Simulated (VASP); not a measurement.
# ScIr (Pm-3m) in VASP: a series of runs, part 2 of 2

VASP 6.6.1.

## 3. Relaxation of cell and atoms, r2SCAN

This run uses another cell than the first one, of 16.48 Å³/atom.

File POSCAR:

```
ScIr
1.0
    3.2060000000      0.0000000000      0.0000000000
    0.0000000000      3.2060000000      0.0000000000
    0.0000000000      0.0000000000      3.2060000000
Sc Ir
1 1
Direct
    0.5000000000      0.5000000000      0.5000000000
    0.0000000000      0.0000000000      0.0000000000
```

File INCAR.step1:

```
  ALGO = Normal
  EDIFF = 1E-4
  ENCUT = 600
  GGA = PE
  ISMEAR = -1
  LASPH = True
  LCHARG = False
  LREAL = False
  LWAVE = True
  NELM = 80
  PREC = Accurate
  SIGMA = 0.05
```

File INCAR.step2:

```
  ALGO = Normal
  EDIFF = 1E-6
  EDIFFG = -0.005
  ENCUT = 600
  IBRION = 2
  ISIF = 3
  ISMEAR = -1
  ISTART = 1
  LASPH = True
  LCHARG = False
  LMIXTAU = True
  LREAL = False
  LWAVE = False
  METAGGA = R2SCAN
  NELM = 80
  NSW = 70
  PREC = Accurate
  SIGMA = 0.05
```

File KPOINTS:

```
k-points
0
Gamma
  13 13 13
```

Potentials or basis: VASP PAW PBE potentials, release 64 (Sc_sv, Ir).

Launch:

```bash
> cat potpaw_PBE.64/Sc_sv/POTCAR potpaw_PBE.64/Ir/POTCAR > POTCAR
> cp INCAR.step1 INCAR
> mpirun -np 1 vasp_std > vasp.out
> cp INCAR.step2 INCAR
> mpirun -np 1 vasp_std > vasp.out
```

OUTCAR:

```text
EDIFF = 1E-6
   EDIFFG = -0.005
   ENCUT = 600
   IBRION = 2
   ISIF = 3
   ISMEAR = -1
   ISTART = 1
   LASPH = True
   LREAL = False
   METAGGA = R2SCAN
   NELM = 80
   NSW = 70
   PREC = Accurate

 ion  position               nearest neighbor table
   1  0.500  0.500  0.500-   2 2.78   2 2.78   2 2.78   2 2.78   2 2.78   2 2.78   2 2.78   2 2.78

   2  0.000  0.000  0.000-   1 2.78   1 2.78   1 2.78   1 2.78   1 2.78   1 2.78   1 2.78   1 2.78

  LATTYP: Found a simple cubic cell.
 ALAT       =     3.2060000000

  Lattice vectors:

 A1 = (   3.2060000000,   0.0000000000,   0.0000000000)
 A2 = (   0.0000000000,   3.2060000000,   0.0000000000)
 A3 = (   0.0000000000,   0.0000000000,   3.2060000000)

Analysis of symmetry for initial positions (statically):
=====================================================================
 Subroutine PRICEL returns:
 Original cell was already a primitive cell.

 Routine SETGRP: Setting up the symmetry group for a
 simple cubic supercell.

 Subroutine GETGRP returns: Found 48 space group operations
 (whereof 48 operations were pure point group operations)
 out of a pool of 48 trial point group operations.

The static configuration has the point symmetry O_h .

Analysis of symmetry for dynamics (positions and initial velocities):
=====================================================================
 Subroutine PRICEL returns:
 Original cell was already a primitive cell.

 Routine SETGRP: Setting up the symmetry group for a
 simple cubic supercell.

 Subroutine GETGRP returns: Found 48 space group operations
 (whereof 48 operations were pure point group operations)
 out of a pool of 48 trial point group operations.

The dynamic configuration has the point symmetry O_h .

 Subroutine INISYM returns: Found 48 space group operations
 (whereof 48 operations are pure point group operations),
 and found     1 'primitive' translations

----------------------------------------------------------------------------------------

                                     Primitive cell

  volume of cell :      32.9527

  direct lattice vectors                    reciprocal lattice vectors
     3.206000000  0.000000000  0.000000000     0.311915159  0.000000000  0.000000000
     0.000000000  3.206000000  0.000000000     0.000000000  0.311915159  0.000000000
     0.000000000  0.000000000  3.206000000     0.000000000  0.000000000  0.311915159

  length of vectors
     3.206000000  3.206000000  3.206000000     0.311915159  0.311915159  0.311915159

  position of ions in fractional coordinates (direct lattice)
     0.500000000  0.500000000  0.500000000
     0.000000000  0.000000000  0.000000000

  ion indices of the primitive-cell ions
   primitive index   ion index
                 1           1
                 2           2

----------------------------------------------------------------------------------------

 KPOINTS: k-points

Automatic generation of k-mesh.
 Grid dimensions read from file:
 generate k-points for:   13   13   13

 Generating k-lattice:

  Cartesian coordinates                     Fractional coordinates (reciprocal lattice)
     0.023993474  0.000000000  0.000000000     0.076923077  0.000000000  0.000000000
     0.000000000  0.023993474  0.000000000     0.000000000  0.076923077  0.000000000
     0.000000000  0.000000000  0.023993474     0.000000000  0.000000000  0.076923077
[... 53 lines left out ...]
   LSORBIT =      F    spin-orbit coupling
   LASPH  =      T    aspherical Exc in radial PAW
   ENCUT  =  600.0 eV  44.10 Ry    6.64 a.u.   6.40  6.40  6.40*2*pi/ulx,y,z
   NELM   =     80;   NELMIN=  2; NELMDL=  0     # of ELM steps
   EDIFF  = 0.1E-05   stopping-criterion for ELM
   LREAL  =      F    real-space projection
   EDIFFG = -.5E-02   stopping-criterion for IOM
   NSW    =     70    number of steps for IOM
   IBRION =      2    ionic relax: 0-MD 1-quasi-New 2-CG
   NFREE  =      1    steps in history (QN), initial steepest desc. (CG)
   ISIF   =      3    stress and relaxation
   ISYM   =      2    0-nonsym 1-usesym 2-fastsym
   POTIM  = 0.5000    time-step for ionic-motion
   TEBEG  =    0.0;   TEEND  =   0.0 temperature during run
   PSTRESS=    0.0 pullay stress
   NELECT =      20.0000    total number of electrons
   NUPDOWN=      -1.0000    fix difference up-down
   EMIN   =  10.00;   EMAX   =-10.00  energy-range for DOS
   EFERMI =   0.00;   METHOD = LEGACY
   ISMEAR =    -1;   SIGMA  =   0.05  broadening in eV -4-tet -1-fermi 0-gaus
   EFERMI_NEDOS =   21; number of points for ismear=-14 and -15
   IALGO  =     38    algorithm
   IMIX   =      4    mixing-type and parameters
     AMIX     =   0.40;   BMIX     =  1.00
     AMIX_MAG =   1.60;   BMIX_MAG =  1.00
  volume/ion in A,a.u.               =      16.48       111.19
  Fermi-wavevector in a.u.,A,eV,Ry     =   1.386079  2.619309 26.139716  1.921215
  Thomas-Fermi vector in A             =   2.510429
   LORBIT       =      0    0 simple, 1 ext, 2 COOP (PROOUT), +10 PAW based schemes
   METAGGA = R2SCAN    functional components
   LHFCALC =     F    Hartree Fock is set to
   AEXX    =    0.0000 exact exchange contribution
   IVDW    =     0    specifies the selected vdW correction
   LEPSILON=     F    determine dielectric tensor
   LRPA    =     F    only Hartree local field effects (RPA)
 conjugate gradient relaxation of ions
 non-spin polarized calculation
  energy-cutoff  :      600.00
  volume of cell :       32.95
 maximum number of plane-waves:      1141
 NGX is ok and might be reduce to    28
   NGX = 13   NGY = 13   NGZ = 13

--------------------------------------- Ionic step        1  -------------------------------------------

 number of electron      19.9999998 magnetization

 Free energy of the ion-electron system (eV)
  ---------------------------------------------------
  ext. energy  EPLUGINS =         0.00000000
  ---------------------------------------------------
  free energy    TOTEN  =       -66.03466338 eV

  energy without entropy =      -66.03258710  energy(sigma->0) =      -66.03362524

------------------------ aborting loop because EDIFF is reached ----------------------------------------

  FORCE on cell =-STRESS in cart. coord.  units (eV):
  Direction    XX          YY          ZZ          XY          YZ          ZX
  --------------------------------------------------------------------------------------
  -------------------------------------------------------------------------------------
  Total        0.4432818      0.4432818      0.4432818      0.0000000      0.0000000      0.0000000
  in kB       21.5526141     21.5526141     21.5526141      0.0000000      0.0000000      0.0000000
  external PRESSURE =      21.5526141 kB  Pullay stress =       0.0000000 kB
[... 59 lines left out ...]
--------------------------------------- Ionic step        3  -------------------------------------------

 number of electron      19.9999998 magnetization

 Free energy of the ion-electron system (eV)
  ---------------------------------------------------
  ext. energy  EPLUGINS =         0.00000000
  ---------------------------------------------------
  free energy    TOTEN  =       -66.03726658 eV

  energy without entropy =      -66.03523422  energy(sigma->0) =      -66.03625040

 E-fermi :   7.1762     XC(G=0): -13.2864

 val. band max:        7.1518873272   @ k =   0.4615   0.4615   0.0000
 cond. band min:       7.2362141404   @ k =   0.4615   0.4615   0.4615
 fundamental gap:      0.0843268133
 Fermi energy:         7.1762336726

 k-point     1 :       0.0000    0.0000    0.0000
  band No.  band energies     occupation
      1     -44.1977      2.00000
      2     -21.7604      2.00000
      3     -21.7604      2.00000
      4     -21.7604      2.00000
      5      -1.1746      2.00000
      6       2.1091      2.00000
      7       2.1091      2.00000
      8       5.1904      2.00000
      9       5.1904      2.00000
     10       5.1904      2.00000
     11       9.6844      0.00000
     12       9.6844      0.00000
     13      11.6852      0.00000
     14      11.6852      0.00000
[... 377 lines left out ...]
      1     -44.1565      2.00000
      2     -21.9812      2.00000
      3     -21.9186      2.00000
      4     -21.7294      2.00000
      5       1.6541      2.00000
      6       2.6410      2.00000
      7       4.0980      2.00000
      8       4.4429      2.00000
      9       4.6255      2.00000
     10       5.4226      2.00000
     11       8.3390      0.00000
     12       9.3569      0.00000
     13       9.5277      0.00000
     14      10.7143      0.00000

 [... further k-points ...]

------------------------ aborting loop because EDIFF is reached ----------------------------------------

  FORCE on cell =-STRESS in cart. coord.  units (eV):
  Direction    XX          YY          ZZ          XY          YZ          ZX
  --------------------------------------------------------------------------------------
  -------------------------------------------------------------------------------------
  Total       -0.0012933     -0.0012933     -0.0012933     -0.0000000      0.0000000     -0.0000000
  in kB       -0.0621458     -0.0621458     -0.0621458     -0.0000000      0.0000000     -0.0000000
  external PRESSURE =      -0.0621458 kB  Pullay stress =       0.0000000 kB
[... 17 lines left out ...]
  FREE ENERGIE OF THE ION-ELECTRON SYSTEM (eV)
  ---------------------------------------------------
  free  energy   TOTEN  =       -66.0372665800 eV

  energy  without entropy=      -66.0352342215  energy(sigma->0) =      -66.03625040

 reached required accuracy - stopping structural energy minimisation
```

It took 16 min on 1 thread of Oxide Virtual Turin-like, shared host; peak memory 0.18 GiB.

Results:

```
Free energy                           : -66.0373 eV
Relaxed volume                        : 16.67 Å³/atom
Relaxed cell                          : a = 3.219 Å, b = 3.219 Å, c = 3.219 Å, α = 90.00°, β = 90.00°, γ = 90.00°
Space group after relaxing (to 0.1 Å) : Pm-3m (No. 221)
Energy gained by relaxing             : 1.3 meV/atom
Ionic steps                           : 3
Pressure after relaxing               : 0.0 GPa
```

The path:
```tsv
step	energy change (eV)	largest force (eV/Å)	pressure (GPa)	volume (Å³)
1	0.0000	0.0000	2.16	32.95
2	0.0049	0.0000	-3.45	34.02
3	-0.0026	0.0000	-0.01	33.34
```

Final structure:
```xyz
2
Lattice="3.2186 0.0000 0.0000 0.0000 3.2186 0.0000 0.0000 0.0000 3.2186" Properties=species:S:1:pos:R:3 pbc="T T T"
Sc    1.6093    1.6093    1.6093
Ir    0.0000    0.0000    0.0000
```

Caveat: the PAW data sets were made with another functional, which shifts forces and pressure a little; spin-orbit coupling is left out, which moves the levels of the heavy elements. Zero-point motion and thermal expansion aren't in these numbers.

## 4. Relaxation of cell and atoms, r2SCAN

This run uses another cell than the first one, of 16.48 Å³/atom.

POSCAR is that of step 3.

File INCAR.step1:

```
PREC = Accurate
ENCUT = 600
ISMEAR = -1
SIGMA = 0.05
LREAL = F
LASPH = T
NELM = 80
GGA = PE
ALGO = Normal
EDIFF = 1E-4
LWAVE = T
LCHARG = F
```

File INCAR.step2:

```
PREC = Accurate
ENCUT = 600
EDIFF = 1E-7
ISMEAR = -1
SIGMA = 0.05
LREAL = F
LASPH = T
NELM = 80
ALGO = Normal
ISIF = 3
LWAVE = F
LCHARG = F
METAGGA = R2SCAN
LMIXTAU = T
IBRION = 2
NSW = 70
EDIFFG = -0.02
ISTART = 1
```

File KPOINTS:

```
regular mesh
0
Gamma
  13 13 13
```

Potentials or basis: VASP PAW PBE potentials, release 64 (Sc_sv, Ir).

Launch:

```bash
> cat potpaw_PBE.64/Sc_sv/POTCAR potpaw_PBE.64/Ir/POTCAR > POTCAR
> cp INCAR.step1 INCAR
> mpirun -np 1 vasp_std > vasp.out
> cp INCAR.step2 INCAR
> mpirun -np 1 vasp_std > vasp.out
```

OUTCAR:

```text
PREC = Accurate
   ENCUT = 600
   EDIFF = 1E-7
   ISMEAR = -1
   LREAL = F
   LASPH = T
   NELM = 80
   ISIF = 3
   METAGGA = R2SCAN
   IBRION = 2
   NSW = 70
   EDIFFG = -0.02
   ISTART = 1

 ion  position               nearest neighbor table
   1  0.500  0.500  0.500-   2 2.78   2 2.78   2 2.78   2 2.78   2 2.78   2 2.78   2 2.78   2 2.78

   2  0.000  0.000  0.000-   1 2.78   1 2.78   1 2.78   1 2.78   1 2.78   1 2.78   1 2.78   1 2.78

  LATTYP: Found a simple cubic cell.
 ALAT       =     3.2060000000

  Lattice vectors:

 A1 = (   3.2060000000,   0.0000000000,   0.0000000000)
 A2 = (   0.0000000000,   3.2060000000,   0.0000000000)
 A3 = (   0.0000000000,   0.0000000000,   3.2060000000)

Analysis of symmetry for initial positions (statically):
=====================================================================
[... 269 lines left out ...]
      6       2.1088      2.00000
      7       2.1088      2.00000
      8       5.1897      2.00000
      9       5.1897      2.00000
     10       5.1897      2.00000
     11       9.6835      0.00000
     12       9.6835      0.00000
     13      11.6842      0.00000
     14      11.6842      0.00000
[... 377 lines left out ...]
      1     -44.1574      2.00000
      2     -21.9820      2.00000
      3     -21.9194      2.00000
      4     -21.7302      2.00000
      5       1.6537      2.00000
      6       2.6406      2.00000
      7       4.0974      2.00000
      8       4.4423      2.00000
      9       4.6249      2.00000
     10       5.4218      2.00000
     11       8.3382      0.00000
     12       9.3561      0.00000
     13       9.5269      0.00000
     14      10.7134      0.00000

 [... further k-points ...]

------------------------ aborting loop because EDIFF is reached ----------------------------------------

  FORCE on cell =-STRESS in cart. coord.  units (eV):
  Direction    XX          YY          ZZ          XY          YZ          ZX
  --------------------------------------------------------------------------------------
  -------------------------------------------------------------------------------------
  Total       -0.0017644     -0.0017644     -0.0017644      0.0000000      0.0000000      0.0000000
  in kB       -0.0847810     -0.0847810     -0.0847810      0.0000000      0.0000000      0.0000000
  external PRESSURE =      -0.0847810 kB  Pullay stress =       0.0000000 kB
[... 17 lines left out ...]
  FREE ENERGIE OF THE ION-ELECTRON SYSTEM (eV)
  ---------------------------------------------------
  free  energy   TOTEN  =       -66.0372665164 eV

  energy  without entropy=      -66.0352336782  energy(sigma->0) =      -66.03625010

 reached required accuracy - stopping structural energy minimisation
```

Wall time 21 min (1 thread of Oxide Virtual Turin-like, shared host); peak memory 0.18 GiB.

Results:

| Item | Value |
| --- | --- |
| Free energy | -66.0373 eV |
| Relaxed volume | 16.67 Å³/atom |
| Relaxed cell | a = 3.219 Å, b = 3.219 Å, c = 3.219 Å, α = 90.00°, β = 90.00°, γ = 90.00° |
| Space group after relaxing (to 0.1 Å) | Pm-3m (No. 221) |
| Energy gained by relaxing | 1.3 meV/atom |
| Ionic steps | 3 |
| Pressure after relaxing | 0.0 GPa |

Step by step:
```
step  energy change (eV)  largest force (eV/Å)  pressure (GPa)  volume (Å³)
   1              0.0000                0.0000            2.17        32.95
   2              0.0051                0.0000           -3.52        34.03
   3             -0.0026                0.0000           -0.01        33.34
```

Final structure:
```yaml
crystal:
  lattice:
    - [3.21863, 0.00000, 0.00000]
    - [0.00000, 3.21863, 0.00000]
    - [0.00000, 0.00000, 3.21863]
  atoms:
    - { symbol: Sc, position: [0.50000, 0.50000, 0.50000] }
    - { symbol: Ir, position: [0.00000, 0.00000, 0.00000] }
```

Caveat: the PAW data sets were made with another functional, which shifts forces and pressure a little; spin-orbit coupling is left out, which moves the levels of the heavy elements.
